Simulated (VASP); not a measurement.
# FeCu2SiSe4 (I-42m) in VASP: notebook, part 2 of 2

VASP 6.6.1. Earlier steps stand in the parts before.

### Step 3. Single point, LDA, collinear spin, ferromagnetic start

run.py

```python
from ase.calculators.vasp import Vasp
from ase.dft.bandgap import bandgap
from ase.io import read

atoms = read('FeCu2SiSe4.cif', primitive_cell=True, subtrans_included=False)
atoms.set_initial_magnetic_moments([0.0, 0.0, 0.0, 0.0, 0.6, 0.6, 3.0, 0.0])
calc = Vasp(
    directory='calc',
    xc='lda',
    pp='LDA',
    setups='materialsproject',
    prec='Accurate',
    encut=520,
    ediff=1e-07,
    ismear=0,
    sigma=0.02,
    lreal=False,
    lasph=True,
    nelm=120,
    algo='Fast',
    isif=2,
    lwave=False,
    lcharg=False,
    ispin=2,
    lorbit=11,
    lmaxmix=4,
    kpts=[7, 7, 7],
    gamma=True,
)
atoms.calc = calc

print('energy (eV):', atoms.get_potential_energy())
print('free energy (eV):', atoms.get_potential_energy(force_consistent=True))
print('forces (eV/A):')
print(atoms.get_forces())
print('stress (eV/A^3, Voigt):', atoms.get_stress())
print('Fermi level (eV):', calc.get_fermi_level())
print('moment (muB):', atoms.get_magnetic_moment())
print('site moments (muB):', atoms.get_magnetic_moments())
gap, top, bottom = bandgap(calc)
print('band gap (eV):', gap, 'from (spin, k, band)', top, 'to', bottom)
```

FeCu2SiSe4.cif

```cif
data_FeCu2SiSe4
_cell_length_a 5.58705400
_cell_length_b 5.58705400
_cell_length_c 11.03928800
_cell_angle_alpha 90.00000000
_cell_angle_beta 90.00000000
_cell_angle_gamma 90.00000000
_space_group_name_H-M_alt 'I-42m'
_space_group_name_Hall 'I -4 2'
_space_group_IT_number 121
loop_
_space_group_symop_operation_xyz
'x,y,z'
'y,-x,-z'
'-x,-y,z'
'-y,x,-z'
'x,-y,-z'
'y,x,z'
'-x,y,-z'
'-y,-x,z'
'x+1/2,y+1/2,z+1/2'
'y+1/2,-x+1/2,-z+1/2'
'-x+1/2,-y+1/2,z+1/2'
'-y+1/2,x+1/2,-z+1/2'
'x+1/2,-y+1/2,-z+1/2'
'y+1/2,x+1/2,z+1/2'
'-x+1/2,y+1/2,-z+1/2'
'-y+1/2,-x+1/2,z+1/2'
loop_
_atom_site_label
_atom_site_type_symbol
_atom_site_symmetry_multiplicity
_atom_site_Wyckoff_symbol
_atom_site_fract_x
_atom_site_fract_y
_atom_site_fract_z
_atom_site_occupancy
Se1 Se 8 i 0.7574290000 0.7574290000 0.3763140000 1
Cu1 Cu 4 d 0.0000000000 0.5000000000 0.2500000000 1
Fe1 Fe 2 a 0.0000000000 0.0000000000 0.0000000000 1
Si1 Si 2 b 0.5000000000 0.5000000000 0.0000000000 1
```

Potentials or basis: VASP PAW LDA potentials, release 64 (Se, Cu_pv, Fe_pv, Si).

The run is started by

```bash
python run.py
```

The log of the run:

```text
energy (eV): -42.56890366
free energy (eV): -42.56945987
forces (eV/A):
[[-0.1440098   0.1440098   0.05823828]
 [ 0.1440098  -0.1440098   0.05823828]
 [-0.1440098  -0.1440098  -0.05823828]
 [ 0.1440098   0.1440098  -0.05823828]
 [-0.         -0.         -0.        ]
 [ 0.         -0.         -0.        ]
 [-0.         -0.         -0.        ]
 [ 0.         -0.         -0.        ]]
stress (eV/A^3, Voigt): [ 0.03843935  0.03843935  0.0374782  -0.         -0.         -0.        ]
Fermi level (eV): 4.00468336
moment (muB): 3.94555
site moments (muB): [0.07  0.07  0.07  0.07  0.087 0.087 3.06  0.005]
band gap (eV): 0.0 from (spin, k, band) (None, None, None) to (None, None, None)
```

OUTCAR:

```text
ENCUT = 520.000000
   EDIFF = 1.00e-07
   PREC = Accurate
   ISIF = 2
   ISMEAR = 0
   ISPIN = 2
   LORBIT = 11
   NELM = 120
   LASPH = .TRUE.
   LREAL = .FALSE.

 ion  position               nearest neighbor table
   1  0.866  0.381  0.000-   8 2.35   6 2.42   5 2.42   7 2.45
   2  0.381  0.866  0.000-   8 2.35   5 2.42   6 2.42   7 2.45
   3  0.134  0.134  0.515-   8 2.35   6 2.42   5 2.42   7 2.45
   4  0.619  0.619  0.485-   8 2.35   6 2.42   5 2.42   7 2.45
   5  0.750  0.250  0.500-   4 2.42   2 2.42   1 2.42   3 2.42
   6  0.250  0.750  0.500-   4 2.42   1 2.42   2 2.42   3 2.42
   7  0.000  0.000  0.000-   4 2.45   1 2.45   2 2.45   3 2.45
   8  0.500  0.500  0.000-   1 2.35   2 2.35   3 2.35   4 2.35

  LATTYP: Found a body centered tetragonal cell.
 ALAT       =     5.5870540000
 C/A-ratio  =     1.9758692148

  Lattice vectors:

 A1 = (  -2.7935270000,   2.7935270000,   5.5196440000)
 A2 = (   2.7935270000,  -2.7935270000,   5.5196440000)
 A3 = (   2.7935270000,   2.7935270000,  -5.5196440000)

Analysis of symmetry for initial positions (statically):
=====================================================================
 Subroutine PRICEL returns:
[... 2626 lines left out ...]
  energy-cutoff  :      520.00
  volume of cell :      172.30
      direct lattice vectors                 reciprocal lattice vectors
    -2.793527000  2.793527000  5.519644000     0.000000000  0.178985204  0.090585552
     2.793527000 -2.793527000  5.519644000     0.178985204  0.000000000  0.090585552
     2.793527000  2.793527000 -5.519644000     0.178985204  0.178985204  0.000000000

 POSITION                                       TOTAL-FORCE (eV/Angst)
 -----------------------------------------------------------------------------------
     -1.35526      1.35526      6.88505        -0.144010      0.144010      0.058238
      1.35526     -1.35526      6.88505         0.144010     -0.144010      0.058238
      1.43827      1.43827     -1.36541        -0.144010     -0.144010     -0.058238
      1.35526      1.35526      4.15424         0.144010      0.144010     -0.058238
      0.00000      2.79353      2.75982        -0.000000     -0.000000     -0.000000
      2.79353      0.00000      2.75982         0.000000     -0.000000     -0.000000
      0.00000      0.00000      0.00000        -0.000000     -0.000000     -0.000000
      0.00000      0.00000      5.51964         0.000000     -0.000000     -0.000000
 -----------------------------------------------------------------------------------
    total drift:                                0.000000      0.000000     -0.000003

  FREE ENERGIE OF THE ION-ELECTRON SYSTEM (eV)
  ---------------------------------------------------
  free  energy   TOTEN  =       -42.5694598663 eV

  energy  without entropy=      -42.5683474503  energy(sigma->0) =      -42.56890366

 total charge

# of ion       s       p       d       tot
------------------------------------------
    1        1.448   2.369   0.057   3.874
    2        1.448   2.369   0.057   3.874
    3        1.448   2.369   0.057   3.874
    4        1.448   2.369   0.057   3.874
    5        0.249   6.162   8.959  15.370
    6        0.249   6.162   8.959  15.370
    7        0.291   6.240   6.049  12.579
    8        0.775   0.772   0.000   1.547
--------------------------------------------------
tot          7.355  28.812  24.195  60.361

 magnetization (x)

# of ion       s       p       d       tot
------------------------------------------
    1        0.005   0.061   0.003   0.070
    2        0.005   0.061   0.003   0.070
    3        0.005   0.061   0.003   0.070
    4        0.005   0.061   0.003   0.070
    5        0.005   0.008   0.074   0.087
    6        0.005   0.008   0.074   0.087
    7        0.020   0.045   2.995   3.060
    8       -0.006   0.011   0.000   0.005
--------------------------------------------------
tot          0.046   0.317   3.156   3.519
```

INCAR:

```text
ENCUT = 520.000000
SIGMA = 0.020000
EDIFF = 1.00e-07
ALGO = Fast
PREC = Accurate
ISIF = 2
ISMEAR = 0
ISPIN = 2
LMAXMIX = 4
LORBIT = 11
NELM = 120
LASPH = .TRUE.
LCHARG = .FALSE.
LWAVE = .FALSE.
LREAL = .FALSE.
MAGMOM = 4*0.0000 2*0.6000 1*3.0000 1*0.0000
```

It took 22 min on 1 thread of Intel Xeon Platinum 8488C (Sapphire Rapids), shared host; peak memory 0.63 GiB.

What came out:

```
Free energy                                           : -42.5695 eV
Pressure                                              : -6.1 GPa
Largest force                                         : 0.212 eV/Å
Band gap on the k mesh                                : none (metal or under the smearing width)
Net moment                                            : 3.95 μB per cell
Site moments                                          : Se +0.07; Cu +0.09; Fe +3.06; Si +0.01 μB
Valence electrons inside the program's atomic spheres : Se 3.87; Cu 15.37; Fe 12.58; Si 1.55
```

Forces in eV/Å, atoms in the order of the input:
```
Se  -0.144  0.144  0.058
Se   0.144 -0.144  0.058
Se  -0.144 -0.144 -0.058
Se   0.144  0.144 -0.058
Cu   0.000  0.000  0.000
Cu   0.000  0.000  0.000
Fe   0.000  0.000  0.000
Si   0.000  0.000  0.000
```

Caveat: only a ferromagnetic start was run, and an antiferromagnetic order may lie lower in energy. With open d or f shells a metallic result of LDA can be an artefact of self-interaction; +U or a hybrid may open a gap.
